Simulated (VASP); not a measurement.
A run of VASP 6.6.1 is set up as follows.

File POSCAR:

```
Si
1.0
   -2.6290009028      0.0000000000      0.0000000000
   -1.3145004514     -2.2767815684      0.0000000000
   -0.5258001806      0.0000000000      9.9751962900
Si
4
Direct
   -0.1750000000      0.0000000000      0.8750000000
   -0.0250000000      0.0000000000      0.1250000000
   -0.0750000000      0.0000000000      0.3750000000
   -0.1250000000      0.0000000000      0.6250000000
```

File INCAR.step1:

```
SYSTEM = Si
ALGO = Normal
EDIFF = 1E-4
ENCUT = 520
GGA = PE
ISMEAR = 0
LASPH = .True.
LCHARG = .False.
LREAL = .False.
LWAVE = .True.
NBANDS = 16
NELM = 60
PREC = Accurate
SIGMA = 0.15
```

The input INCAR.step2:

```
SYSTEM = Si
ALGO = Normal
EDIFF = 1E-6
ENCUT = 520
ISIF = 2
ISMEAR = 0
ISTART = 1
LASPH = .True.
LCHARG = .True.
LELF = .True.
LMIXTAU = .True.
LREAL = .False.
LVHAR = .True.
LWAVE = .False.
METAGGA = R2SCAN
NBANDS = 16
NELM = 60
PREC = Accurate
SIGMA = 0.15
```

File KPOINTS:

```
k-points
0
Gamma
  26 26 6
  0 0 0
```

Potentials or basis: VASP PAW PBE potentials, release 64 (Si).

Run with:

```bash
$ cat potpaw_PBE.64/Si/POTCAR > POTCAR
$ cp INCAR.step1 INCAR
$ mpirun -np 1 vasp_std > vasp.out
$ cp INCAR.step2 INCAR
$ mpirun -np 1 vasp_std > vasp.out
```

Problem. What does it give for the band gap on the k mesh?

Solution. Zero (bands 8 and 9 overlap by 10.66 eV).

Problem. Predict the largest force.

Solution. 0.332 eV/Å.

Problem. What does it give for the pressure?

Solution. -0.4 GPa.

Forces on the atoms (eV/Å):
```
Si  -0.328  0.000  0.049
Si   0.328  0.000 -0.049
Si   0.059  0.000  0.002
Si  -0.059  0.000 -0.002
```

Caveat: the PAW data sets were made with another functional, which shifts forces and pressure a little.

The r2SCAN single point behind this (4 atoms in its input) took 37 min of wall time on one MPI rank of virtual AMD Turin. The host was shared with other jobs.
